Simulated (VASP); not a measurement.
# Settings for Si: surface energy

Si, slab, 16 atoms in the cell. PBEsol; PAW potentials Si (PBE set). VASP 6.6.1.

Wanted: surface energy, atoms not relaxed within 0.02 J/m²; face levels within 0.04 eV.

Crystal: Si, Fd-3m; Face: (1 0 0); Starting cell: bulk cell relaxed first with the same functional.

Face levels: vacuum level at each face, counted from the Fermi level.

The series start from vacuum (Å): 12; k spacing (1/Å): 0.35; Cutoff ENCUT (eV): 320; SCF threshold EDIFF (eV): 1e-6; LREAL: .FALSE.; ALGO: Normal; atomic planes: 6. Each series keeps the choices made before it, and each single choice may use up half of a tolerance. Times cover all steps of a run.

## Vacuum (Å)

| Vacuum (Å) | Surface energy, atoms not relaxed (J/m²) | Face levels, largest deviation (eV) | Time (s) |
|---|---|---|---|
| 7 | 2.231 | 0.000 | 7.1 |
| 9 | 2.233 | 0.000 | 8.2 |
| 12 | 2.233 | 0.000 | 11 |
| 20 (reference) | 2.234 | 0.000 | 15 |

## k spacing (1/Å)

| k spacing (1/Å) | Surface energy, atoms not relaxed (J/m²) | Face levels, largest deviation (eV) | Time (s) |
|---|---|---|---|
| 0.6 | 2.198 | 0.089 | 3.8 |
| 0.45 | 2.245 | 0.045 | 7.0 |
| 0.35 | 2.231 | 0.014 | 7.1 |
| 0.2 (reference) | 2.237 | 0.000 | 13 |

## Cutoff ENCUT (eV)

| Cutoff ENCUT (eV) | Surface energy, atoms not relaxed (J/m²) | Face levels, largest deviation (eV) | Time (s) |
|---|---|---|---|
| 240 | 2.226 | 0.001 | 5.1 |
| 280 | 2.229 | 0.000 | 6.2 |
| 320 | 2.231 | 0.000 | 7.1 |
| 440 (reference) | 2.232 | 0.000 | 11 |

## SCF threshold EDIFF (eV)

| SCF threshold EDIFF (eV) | Surface energy, atoms not relaxed (J/m²) | Face levels, largest deviation (eV) | Time (s) |
|---|---|---|---|
| 0.0001 | 2.226 | 0.001 | 4.3 |
| 1e-5 | 2.226 | 0.001 | 4.5 |
| 1e-6 | 2.226 | 0.000 | 5.1 |
| 1e-7 (reference) | 2.226 | 0.000 | 5.0 |

## LREAL

| LREAL | Surface energy, atoms not relaxed (J/m²) | Face levels, largest deviation (eV) | Time (s) |
|---|---|---|---|
| .FALSE. | 2.226 | 0.000 | 4.3 |
| Auto | 2.226 | 0.000 | 4.7 |

## ALGO

| ALGO | Surface energy, atoms not relaxed (J/m²) | Face levels, largest deviation (eV) | Time (s) |
|---|---|---|---|
| Normal | 2.226 | 0.000 | 4.3 |
| Fast | 2.226 | 0.001 | 4.2 |
| All | 2.226 | 0.004 | 5.9 |

## Atomic planes

| Atomic planes | Surface energy, atoms not relaxed (J/m²) | Face levels, largest deviation (eV) | Time (s) |
|---|---|---|---|
| 4 | 2.092 | 0.045 | 3.4 |
| 6 | 2.226 | 0.079 | 4.3 |
| 8 | 2.254 | 0.113 | 5.9 |
| 16 (reference) | 2.300 | 0.000 | 14 |

## Question

The rows run from the loosest to the tightest (no order: LREAL, ALGO). For each series: choose the loosest value from which every tighter one stays within half of the tolerance; where there is no order, keep the first row unless others stay within half of the tolerance and take at least 30 % less time, and then take the fastest.

## Answer

- vacuum (Å): 7
- k spacing (1/Å): 0.35
- Cutoff ENCUT (eV): 240
- SCF threshold EDIFF (eV): 0.0001
- LREAL: .FALSE.
- ALGO: Normal
- atomic planes: 16, the tightest run, since the next looser one is off by more than half of the tolerance (convergence isn't shown beyond it)

## All choices together

| Input | Surface energy, atoms not relaxed (J/m²) | Face levels, largest deviation (eV) | Time (s) |
|---|---|---|---|
| program defaults, 7 A of vacuum, k spacing 0.5 1/A (naive) | 2.237 | 0.042 | 2.9 |
| chosen settings | 2.300 | 0.002 | 14 |
| reference settings throughout | 2.306 | 0.000 | 244 |

The chosen settings stay within the tolerance of the reference run, but the reference itself isn't shown to be converged in: atomic planes.

Values of the reference run: Face levels: 5.443, 5.443 eV.

## The input

INCAR.step1:
```
PREC     = Accurate       # precision mode
ENCUT    = 240            # plane-wave cutoff, eV
EDIFF    = 1E-4           # SCF threshold, eV
ISMEAR   = 0              # smearing method
SIGMA    = 0.05           # smearing width, eV
LREAL    = False          # projectors in reciprocal space
LASPH    = True           # aspherical terms in the spheres
ALGO     = Normal         # electronic algorithm
NELM     = 120            # most SCF steps
LWAVE    = False          # write WAVECAR
LCHARG   = False          # write CHGCAR
GGA      = PS             # functional
KPAR     = 4             
```

INCAR.step2, as INCAR.step1 but for:
```
+ LVHAR = True
+ LVACPOTAV = True
+ LDIPOL = True
+ IDIPOL = 3
+ DIPOL = 0.5 0.5 0.5
+ AMIN = 0.01
```

KPOINTS.step1:
```
Automatic mesh
0
Gamma
  5 5 20
  0 0 0
```

KPOINTS.step2:
```
Automatic mesh
0
Gamma
  5 5 1
  0 0 0
```

POSCAR.step1:
```
Si
1.0
    3.8432280970      0.0000000000      0.0000000000
    0.0000000000      3.8432280970      0.0000000000
    1.9216140486      1.9216140486      2.7175726491
Si
2
Direct
    0.0000000000      0.0000000000      0.0000000000
    0.2500000000      0.7500000000      0.5000000000
```

POSCAR.step2:
```
Si
1.0
    3.8432280970      0.0000000000      0.0000000000
    0.0000000000      3.8432280970      0.0000000000
    0.0000000000      0.0000000000     27.3817948663
Si
16
Direct
    0.3750000000      0.3750000000      0.1774458668
    0.3750000000      0.8750000000      0.1278221540
    0.8750000000      0.8750000000      0.2766932924
    0.8750000000      0.3750000000      0.2270695795
    0.3750000000      0.3750000000      0.3759407180
    0.3750000000      0.8750000000      0.3263170052
    0.8750000000      0.8750000000      0.4751881436
    0.8750000000      0.3750000000      0.4255644308
    0.3750000001      0.3750000001      0.5744355692
    0.3750000001      0.8750000001      0.5248118564
    0.8750000001      0.8750000001      0.6736829948
    0.8750000001      0.3750000001      0.6240592820
    0.3750000001      0.3750000001      0.7729304205
    0.3750000001      0.8750000001      0.7233067076
    0.8750000001      0.8750000001      0.8721778460
    0.8750000001      0.3750000001      0.8225541332
```

Commands (each step's output is kept before the next begins):
```
cat potpaw_PBE.64/Si/POTCAR > POTCAR
cp INCAR.step1 INCAR
cp KPOINTS.step1 KPOINTS
cp POSCAR.step1 POSCAR
mpirun -np 4 vasp_std > vasp.out
rm WAVECAR CHG
cp INCAR.step2 INCAR
cp KPOINTS.step2 KPOINTS
cp POSCAR.step2 POSCAR
mpirun -np 4 vasp_std > vasp.out
```

Limits: The program found no field-free region and charge left in the vacuum, so the vacuum level is rough; the atoms keep their starting positions, so the number serves for convergence, not as the relaxed result.

The chosen input took VASP 6.6.1 14 s on 4 cores (Intel Xeon 6975P-C (Granite Rapids)), a shared host.

## An input that fails: one k point in the plane

It runs to its end, but against the unchanged starting input it is off by 1.988 J/m² in the surface energy, atoms not relaxed, 0.807 eV in the face levels.

k mesh: 5 × 5 × 1 becomes 1 × 1 × 1; k-point spacing in the plane (1/Å): 0.35 becomes 9.

Changes against the starting input:
```
(step 2)
- KPAR = 4
```
